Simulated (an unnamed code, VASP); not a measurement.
## As: VASP beside the unnamed code

Aim: how closely do two programs agree when they are given the same cell, functional and k mesh? The cell is taken from a series of runs on this material, whose earlier steps may have relaxed or scaled it; both programs get it as it stands.

Main program and level: unnamed code; plane waves, with VASP 6.6.1 beside it; single point at PBEsol.

## Step 1: Starting point

The structure is trigonal, space group R-3m (No. 166). The conventional cell has a = 3.802 Å, b = 3.802 Å, c = 9.314 Å, α = 90.00°, β = 90.00°, γ = 120.00°. Nearest to As lie 6 As at 2.64 to 2.74 Å.

## Step 2: unnamed code: single point, PBEsol

The unnamed code runs on its default PAW (the set named soft_2) files.

A single point gives forces, pressure and levels at one fixed geometry, so differences don't come from the geometry; what else differs is listed under the comparison.

The input, input.yaml:

```yaml
crystal:
  lattice:
    - [2.6885784294, 2.6885784294, 0.0]
    - [2.6885784294, 0.0, 2.6885784294]
    - [2.6885784294, 0.0, -2.6885784294]
  atoms:
    - { symbol: As, position: [0.4914103265, 0.2542948367, 0.7457051633] }
    - { symbol: As, position: [0.5085896735, 0.7457051633, 0.2542948367] }
kpoints:
  mp_grid: { grid: [14, 14, 14] }
hamiltonian:
  xc: pbesol
scf:
  occupations: { method: methfessel_paxton, width: 0.15 }
output:
  forces: true
  stress: true
  eigenvalues: true
```

Started as:

```
$ dft run input.yaml --threads 4 --pin off --max-ram 7168MiB --backend cpu --events-out ev --progress --plain --runs-dir out
```

Numbers of over 12 decimals in the logs are rounded to 6 here.

Output:

```text
Engine: dft, aarch64-unknown-linux-gnu
Pseudopotentials: kind: paw
Pseudopotential: As, paw, valence charge 15, recommended cutoff 420 eV (normal), As.paw
Functional definition: PBEsol
  exchange = pbesol_x
  correlation = pbesol_c
Crystal: 2 atoms, lattice volume = 38.869 Å³
Basis set: ecut = 420 eV, 749 PW (Γ), exchange–correlation on 54×54×54 points (8 copies of the dense FFT grid, shifted against one another)
Bands: 19, of which v1, the nominal top of the filled ones, is band 15 counted from 1 (14 counted from 0)
Symmetry: 12 space group operations
Space group: R-3m (ITA 166), of the structure as read, at distance tolerance 3.4e-5 Å
k-points: 288 of 2744
Non-local potential: As, projectors of the file, l = 0: 2, l = 1: 2, l = 2: 3, l = 3: 1
PAW form: soft (Blöchl's): semilocal exchange-correlation on the pseudo side does not see the compensation charge
PAW frozen core: As, regenerated for the run's functional, and the local potential with it (the file was generated under x = pbe(κ = 0.804, μ = 0.219515), c = pbe(β = 0.066725))
PAW one-centre angular grid: As, 590 points (default); XC on 64 Gauss nodes
Initial density: superposition of atomic densities (neutral atoms: chi_scale 0, normalization atom), corrected by the library's trained network
Initial wavefunctions: pseudopotential atomic-orbital guess
Functional: x = pbesol(κ = 0.804, μ = 0.123457), c = pbesol(β = 0.046)
SCF iter   1: F=—  HF=-9625.906074 eV  |F-HF|=—  |Δ(HF+E_count)|=         —  Δρ=1.79e-3  dr2=6.25e-4  ethr=1.77e-3  ⟨swp⟩=5.0  Hψ=23321  notcnv=0
preconditioner: auto → Kerker (q_TF=auto, 2.613 Å⁻¹)  [metal: Δε(μ)=0.040 eV  Ē_g=10.505 eV  σ=0.150 eV  W_gap=0.22  n_scr=14 (ndim 8)  ℏωp=18.8 eV  f_vac=0.001  D(μ)=0.75/eV (n_scr^D=0)]
SCF iter   2: F=—  HF=-9625.905406 eV  |F-HF|=—  |Δ(HF+E_count)|=   6.68e-4  S|Δr|=    0.00e0  Δρ=1.02e-3  dr2=2.05e-4  ethr=2.08e-6  ⟨swp⟩=2.0  Hψ=11953  notcnv=0
SCF iter   3: F=—  HF=-9625.905452 eV  |F-HF|=—  |Δ(HF+E_count)|=   4.58e-5  S|Δr|=    0.00e0  Δρ=4.86e-4  dr2=5.06e-5  ethr=6.82e-7  ⟨swp⟩=1.0  Hψ=5472  notcnv=0
SCF iter   4: F=—  HF=-9625.905476 eV  |F-HF|=—  |Δ(HF+E_count)|=   2.43e-5  S|Δr|=    0.00e0  Δρ=7.10e-5  dr2=2.42e-6  ethr=1.69e-7  ⟨swp⟩=2.8  Hψ=9701  notcnv=0
SCF iter   5: F=—  HF=-9625.905477 eV  |F-HF|=—  |Δ(HF+E_count)|=   6.50e-7  S|Δr|=    0.00e0  Δρ=1.42e-5  dr2=1.00e-7  ethr=8.07e-9  ⟨swp⟩=2.0  Hψ=6638  notcnv=0
SCF iter   6: F=-9625.905477 eV  HF=-9625.905477 eV  |F-HF|=2.52e-9  |Δ(HF+E_count)|=   3.28e-8  S|Δr|=    0.00e0  Δρ=4.30e-6  dr2=7.89e-9  ethr=3.33e-10  ⟨swp⟩=4.5  Hψ=19561  notcnv=0
SCF 1 converged in 6 iterations: F = -9625.905477 eV  dr2 = 7.89e-9
  greatest PAW one-centre occupation: 0.999 electrons in one spin orbital (limit 2), on the As atom at site 1 (counted from 0), in its partial waves of l = 2
SCF converged after 6 iterations
Stability not checked: this state was not tested for a lower state beside it, because cold or Methfessel-Paxton smearing, or corrected tetrahedra, fill the levels in a way that the test cannot read (fill_not_monotonic; see scf.lower_state_search)
Free energy (F): -9625.905477 eV
Harris-Foulkes:  -9625.905477 eV  (|F-HF|=2.52e-9)
Internal energy: -9625.905717 eV  (E = F + TS)
E sigma→0 (E₀):  -9625.905537 eV
Entropy (-TS):   0.000240 eV (0.120 meV/atom)
Fermi energy:    11.890710 eV
--- Per-component energies (eV) ---
  E_band       = -425.949168
  E_kinetic    = 206.098364
  E_local      = -3072.674692  (includes V_loc(G=0)·N_el)
  E_nonlocal   = -1336.534684
  E_hartree    = 1736.543443
  E_xc         = -158.039747
  E_vxc        = -159.294365  (∫ρ·V_xc dr)
  E_paw        = -3585.209657  (= ΣΔE_a)
  E_vpaw       = 463.364352  (= ΣTr[D̂ρ^β])
  E_aug_tail   = 0.000014  (compensation charges beyond the density's cutoff)
  E_ewald      = -3418.021615
  E_core_change = 1.932857  (= ΣΔE_core)
  E_smearing   = 0.000240  (= −TS)
  E_closure    = 0.000000  (closes the sum)
  Σ components = -9625.905477   (vs F -9625.905477, Δ=0.00e0)
--- Forces (eV/Å), atoms counted from 1 ---
  atom   1  As    -0.25007615    -0.25007615     0.25007615
  atom   2  As     0.25007615     0.25007615    -0.25007615
  max |Σ_I F_I| component: 5.55e-17 eV/Å
--- Stress (GPa, compression-positive) ---
        0.461896       0.181311      -0.181311
        0.181311       0.461896      -0.181311
       -0.181311      -0.181311       0.461896
  P = ⅓ Tr σ = 0.4619 GPa (4.619 kbar)
--- Band table (eV; the first three rows and the last of 288) ---
  k-point 0: bands = [... 11 lower, 7.0395, 9.9942, 9.9942, 10.0315, 15.9332, 16.0340, 16.0340, 17.7878]
  k-point 1: bands = [... 11 lower, 6.6267, 9.9980, 10.0309, 10.2498, 15.6127, 15.6763, 15.8017, 17.7271]
  k-point 2: bands = [... 11 lower, 5.6878, 10.0170, 10.0516, 10.7132, 14.8543, 14.8813, 15.2408, 17.7637]
  k-point 287: bands = [... 11 lower, 0.4527, 10.9244, 10.9244, 11.3605, 11.3605, 12.0091, 12.5257, 22.4453]
```

It took 2.6 s on 4 threads of Arm Neoverse V1, shared host; peak memory 0.44 GiB.

The run ends at a pressure of 0.46 GPa, with forces up to 0.43 eV/Å.

## Step 3: VASP: single point, PBEsol

The same cell, functional, mesh and smearing now go to VASP, with its own data sets and cutoff.

Lines of VASP's logs that name or quote its potential files are left out.

The input, INCAR:

```
SYSTEM = As
PREC = Accurate
ENCUT = 500
EDIFF = 1E-06
NELM = 120
ISMEAR = 1
SIGMA = 0.15
LREAL = .FALSE.
ALGO = Normal
GGA = PS
NBANDS = 11
LORBIT = 11
LWAVE = .FALSE.
LCHARG = .FALSE.
ISIF = 2
LASPH = .TRUE.
GGA_COMPAT = .FALSE.
KPAR = 2
```

The input, POSCAR:

```
As
1.0
    2.6885784294      2.6885784294      0.0000000000
    2.6885784294      0.0000000000      2.6885784294
    2.6885784294      0.0000000000     -2.6885784294
As
2
Direct
    0.4914103264      0.2542948367      0.7457051633
    0.5085896734      0.7457051633      0.2542948367
```

The input, KPOINTS:

```
Automatic mesh
0
Gamma
14 14 14
0 0 0
```

Potentials, in the order of the species: As (PBE family, release 64).

Started as:

```
$ mpirun -np 2 vasp_std
```

Output:

```text
[banner, memory and clock lines left out]
running    2 mpi-ranks, on    1 nodes
 distrk:  each k-point on    1 cores,    2 groups
 distr:  one band on    1 cores,    1 groups

 POSCAR found type information on POSCAR As
 POSCAR found :  1 types and       2 ions
|                                                                             |
|               ----> ADVICE to this user running VASP <----                  |
|                                                                             |
|     You enforced a specific xc type in the INCAR file but a different       |
|     [... a line on the potential file left out ...]
|     I HOPE YOU KNOW WHAT YOU ARE DOING!                                     |
|                                                                             |

 LDA part: xc-table for (Slater+PW92), standard interpolation
 POSCAR, INCAR and KPOINTS ok, starting setup
 FFT: planning ... GRIDC
 FFT: planning ... GRID_SOFT
 FFT: planning ... GRID
 WAVECAR not read
 entering main loop
       N       E                     dE             d eps       ncg     rms          rms(c)
DAV:   1     0.266066515837E+02    0.26607E+02   -0.42242E+03  6336   0.742E+02
DAV:   2    -0.871728033813E+01   -0.35324E+02   -0.33804E+02  8764   0.114E+02
DAV:   3    -0.100840198167E+02   -0.13667E+01   -0.13564E+01  7658   0.235E+01
DAV:   4    -0.100903805504E+02   -0.63607E-02   -0.63110E-02  7181   0.176E+00
DAV:   5    -0.100903946782E+02   -0.14128E-04   -0.14122E-04  7517   0.864E-02    0.318E+00
DAV:   6    -0.100847453298E+02    0.56493E-02   -0.66315E-04  7208   0.212E-01    0.188E+00
DAV:   7    -0.100812864097E+02    0.34589E-02   -0.19306E-03  7068   0.345E-01    0.808E-02
DAV:   8    -0.100813207136E+02   -0.34304E-04   -0.40008E-05  7369   0.483E-02    0.888E-03
DAV:   9    -0.100813221313E+02   -0.14176E-05   -0.11992E-06  6208   0.844E-03    0.190E-03
DAV:  10    -0.100813222940E+02   -0.16279E-06   -0.12362E-07  4008   0.255E-03
   1 F= -.10081322E+02 E0= -.10081409E+02  d E =0.261217E-03
```

From OUTCAR (step 3):

```text
ion  position               nearest neighbor table
   1  0.491  0.254  0.746-   2 2.64   2 2.64   2 2.64   2 2.74   2 2.74   2 2.74
   2  0.509  0.746  0.254-   1 2.64   1 2.64   1 2.64   1 2.74   1 2.74   1 2.74

  LATTYP: Found a face centered cubic cell.
 ALAT       =     5.3771568588

 Subroutine GETGRP returns: Found 12 space group operations
 (whereof 12 operations were pure point group operations)

The static configuration has the point symmetry D_3d.

 Found    288 irreducible k-points:

   k-points           NKPTS =    288   k-points in BZ     NKDIM =    288   number of bands    NBANDS=     11

   dimension x,y,z NGX =    28 NGY =   28 NGZ =   28
   dimension x,y,z NGXF=    56 NGYF=   56 NGZF=   56

   ENCUT  =  500.0 eV  36.75 Ry    6.06 a.u.   6.93  6.93  6.93*2*pi/ulx,y,z

   NELECT =      10.0000    total number of electrons

 k-points in reciprocal lattice and weights: Automatic mesh
   0.00000000  0.00000000  0.00000000       0.000
   0.07142857  0.00000000  0.00000000       0.002
   0.14285714  0.00000000  0.00000000       0.002
   0.21428571  0.00000000  0.00000000       0.002
   0.28571429  0.00000000  0.00000000       0.002
   0.35714286  0.00000000  0.00000000       0.002
   0.42857143  0.00000000  0.00000000       0.002
   0.50000000  0.00000000  0.00000000       0.001
   0.00000000  0.07142857  0.00000000       0.002
[...]
0.50000000 -0.21428571  0.28571429       0.002
  -0.21428571 -0.42857143  0.50000000       0.002

 average (electrostatic) potential at core
       1 -48.8475       2 -48.8475

 E-fermi :   6.0407

 k-point     1 :       0.0000    0.0000    0.0000
  band No.  band energies     occupation
      1      -9.1521      2.00000
      2       1.2123      2.00000
      3       4.1413      2.00000
      4       4.1413      2.00000
      5       4.1789      2.00000
      6      10.0831      0.00000
      7      10.1866      0.00000
      8      10.1866      0.00000
      9      11.8976      0.00000
     10      11.8976      0.00000
    ...

 k-point     2 :       0.0714    0.0000    0.0000
  band No.  band energies     occupation
      1      -9.0564      2.00000
      2       0.7182      2.00000
      3       3.9487      2.00000
      4       3.9710      2.00000
      5       4.8486      2.00000
      6       8.9545     -0.00000
      7      10.1870      0.00000
      8      10.2794      0.00000
      9      11.5289      0.00000
     10      12.2798      0.00000
    ...

 k-point     3 :       0.1429    0.0000    0.0000
  band No.  band energies     occupation
      1      -8.7716      2.00000
      2      -0.1620      2.00000
      3       3.4762      2.00000
      4       3.4925      2.00000
      5       6.2755     -0.04934
      6       6.8449     -0.00000
      7      10.2497      0.00000
      8      10.5409      0.00000
      9      10.9207      0.00000
    ...

  Total        0.1941436      0.1941436      0.1941436      0.0428573     -0.0428573     -0.0428573
  in kB        8.0026820      8.0026820      8.0026820      1.7665948     -1.7665948     -1.7665948
  external PRESSURE =       8.0026820 kB  Pullay stress =       0.0000000 kB

  energy-cutoff  :      500.00
  volume of cell :       38.87
      direct lattice vectors                 reciprocal lattice vectors
     2.688578429  2.688578429  0.000000000     0.000000000  0.371943771  0.000000000
     2.688578429  0.000000000  2.688578429     0.185971886 -0.185971886  0.185971886
     2.688578429  0.000000000 -2.688578429     0.185971886 -0.185971886 -0.185971886

 POSITION                                       TOTAL-FORCE (eV/Angst)
 -----------------------------------------------------------------------------------
      4.00977      1.32120     -1.32120        -0.240516     -0.240516      0.240516
      4.05596      1.36738      1.32120         0.240516      0.240516     -0.240516
 -----------------------------------------------------------------------------------
    total drift:                                0.000000      0.000000     -0.000000

  FREE ENERGIE OF THE ION-ELECTRON SYSTEM (eV)
  ---------------------------------------------------
  free  energy   TOTEN  =       -10.0813222940 eV

  energy  without entropy=      -10.0815835109  energy(sigma->0) =      -10.08140937

 total charge
# of ion       s       p       d       tot
------------------------------------------
    1        1.299   1.334   0.058   2.692
    2        1.299   1.334   0.058   2.692
--------------------------------------------------
tot          2.599   2.669   0.116   5.384

[... 3 further parts left out ...]
```

The PAW data sets were made with PBE, which is usual practice but a small mismatch for other functionals.

## Step 4: Side by side

Known differences besides the PAW data sets themselves: the data sets differ in valence electrons: 30 a cell in the unnamed code, 10 in VASP; the data sets hold 30 valence electrons in the unnamed code (default PAW (the set named soft_2) files) and 10 in VASP; the cutoff is 420 eV in the unnamed code and 500 eV in VASP; the unnamed code makes its cores anew for this functional, VASP keeps those of its PBE data sets. Total energies have different zeros and are not compared.

The two programs side by side:

```csv
quantity,unnamed code,VASP,difference
pressure (GPa),0.46,0.80,-0.34
```

Forces (eV/Å; atoms numbered as in POSCAR):

```
atom        unnamed x, y, z           VASP x, y, z
 As1  -0.250, -0.250, 0.250  -0.241, -0.241, 0.241
 As2   0.250, 0.250, -0.250   0.241, 0.241, -0.241
```

The forces differ by 9.6 meV/Å r.m.s., which is 4.0 % of the r.m.s. force of 0.24 eV/Å (both taken over all components).

## Step 5: unnamed code: single point, PBEsol

With cell and atoms fixed, the geometry can't cause a difference; cores, projectors, grids and the points listed under the comparison can.

The cell is taken from a series of runs on this material, whose earlier steps may have relaxed or scaled it; both programs get it as it stands.

input.yaml, the sections that differ from step 2:

```yaml
crystal:
  lattice:
    - [2.6885784294, 2.6885784294, 0.0]
    - [2.6885784294, 0.0, 2.6885784294]
    - [2.6885784294, 0.0, -2.6885784294]
  atoms:
    - { symbol: As, position: [0.4828206531, 0.2585896735, 0.7414103265] }
    - { symbol: As, position: [0.5171793469, 0.7414103265, 0.2585896735] }
# kpoints, hamiltonian, scf, output: as in step 2
```

Started as:

```
$ dft run input.yaml --threads 4 --pin off --max-ram 7168MiB --backend cpu --events-out ev --progress --plain --runs-dir out
```

Output:

```text
[...]
Crystal: 2 atoms, lattice volume = 38.869 Å³
Basis set: ecut = 420 eV, 749 PW (Γ), exchange–correlation on 54×54×54 points (8 copies of the dense FFT grid, shifted against one another)
Bands: 19, of which v1, the nominal top of the filled ones, is band 15 counted from 1 (14 counted from 0)
Symmetry: 12 space group operations
[...]
k-points: 288 of 2744
[...]
--- Band table (eV; the first three rows and the last of 288) ---
  k-point 0: bands = [... 11 lower, 7.0753, 9.9567, 9.9567, 10.1055, 15.6328, 15.9632, 15.9632, 17.8811]
  k-point 1: bands = [... 11 lower, 6.6545, 9.9567, 10.0769, 10.2417, 15.4098, 15.6538, 15.7500, 17.7831]
  k-point 2: bands = [... 11 lower, 5.7045, 9.9643, 10.0990, 10.6961, 14.8029, 14.9213, 15.2147, 17.7520]
  k-point 287: bands = [... 11 lower, 0.7863, 10.6975, 10.6975, 11.5706, 11.5706, 11.7498, 12.7877, 22.1183]
[key lines of the parts left out:]
SCF converged after 6 iterations
Free energy (F): -9625.947509 eV
Fermi energy:    11.960631 eV
P = ⅓ Tr σ = 1.4564 GPa (14.564 kbar)
```

Wall time 2.6 s (4 threads of Arm Neoverse V1, shared host); peak memory 0.44 GiB.

The run ends at a pressure of 1.46 GPa, with forces up to 0.55 eV/Å.

## Step 6: VASP: single point, PBEsol

The same cell, functional, mesh and smearing now go to VASP, with its own data sets and cutoff.

INCAR is that of step 3.

The input, POSCAR:

```
As
1.0
    2.6885784294      2.6885784294      0.0000000000
    2.6885784294      0.0000000000      2.6885784294
    2.6885784294      0.0000000000     -2.6885784294
As
2
Direct
    0.4828206532      0.2585896735      0.7414103265
    0.5171793470      0.7414103265      0.2585896735
```

KPOINTS is that of step 3.

Started as:

```
$ mpirun -np 2 vasp_std
```

Output:

```text
[banner, memory and clock lines left out]
running    2 mpi-ranks, on    1 nodes
[...]
[... a notice as in an earlier step ...]

 LDA part: xc-table for (Slater+PW92), standard interpolation
 POSCAR, INCAR and KPOINTS ok, starting setup
[...]
entering main loop
       N       E                     dE             d eps       ncg     rms          rms(c)
DAV:   1     0.266270041501E+02    0.26627E+02   -0.42259E+03  6344   0.742E+02
DAV:   2    -0.875176077553E+01   -0.35379E+02   -0.33853E+02  8821   0.114E+02
DAV:   3    -0.101276410973E+02   -0.13759E+01   -0.13656E+01  7676   0.236E+01
DAV:   4    -0.101352633603E+02   -0.76223E-02   -0.70266E-02  7142   0.177E+00
[...]
DAV:   8    -0.101215301350E+02   -0.40290E-04   -0.42462E-05  7238   0.489E-02    0.131E-02
DAV:   9    -0.101215331576E+02   -0.30225E-05   -0.24261E-06  7285   0.120E-02    0.207E-03
DAV:  10    -0.101215333093E+02   -0.15171E-06   -0.30382E-07  4026   0.327E-03
   1 F= -.10121533E+02 E0= -.10121779E+02  d E =0.737520E-03
```

From OUTCAR (step 6):

```text
  Total        0.4435426      0.4435426      0.4435426      0.1558263     -0.1558263     -0.1558263
  in kB       18.2830151     18.2830151     18.2830151      6.4232258     -6.4232258     -6.4232258
  external PRESSURE =      18.2830151 kB  Pullay stress =       0.0000000 kB

 POSITION                                       TOTAL-FORCE (eV/Angst)
 -----------------------------------------------------------------------------------
      3.98668      1.29810     -1.29810        -0.299149     -0.299149      0.299149
      4.07906      1.39048      1.29810         0.299149      0.299149     -0.299149
 -----------------------------------------------------------------------------------
    total drift:                               -0.000000     -0.000000      0.000000

  FREE ENERGIE OF THE ION-ELECTRON SYSTEM (eV)
  ---------------------------------------------------
  free  energy   TOTEN  =       -10.1215333093 eV

  energy  without entropy=      -10.1222708290  energy(sigma->0) =      -10.12177915

[... 2 parts as in an earlier step ...]

[... 1 further part left out ...]
[key lines of the parts left out:]
E-fermi :   6.1123
```

The run ends at a pressure of 1.83 GPa, with forces up to 0.52 eV/Å.

## Step 7: Comparison

Both answers:

```
      quantity  unnamed  VASP  difference
pressure (GPa)    1.46  1.83       -0.37
```

Forces (eV/Å; atoms numbered as in POSCAR):

```
atom        unnamed x, y, z           VASP x, y, z
 As1  -0.316, -0.316, 0.316  -0.299, -0.299, 0.299
 As2   0.316, 0.316, -0.316   0.299, 0.299, -0.299
```

The forces differ by 17 meV/Å r.m.s., which is 5.5 % of the r.m.s. force of 0.30 eV/Å (both taken over all components).

(Part 1 of 2 ends here.)

[Lines on the potential files, build, host, timing and source positions are cut from VASP's logs without a mark.]

[Logs are printed without paths, hosts, clocks, repeated set-up lines and the standing remarks that a program may print on its own settings, such as how far it seeks lower states.]

[Hosts, paths, dates, database ids (printed as entryN), source tags and the programs' standing remarks are cut or masked in the printed files.]
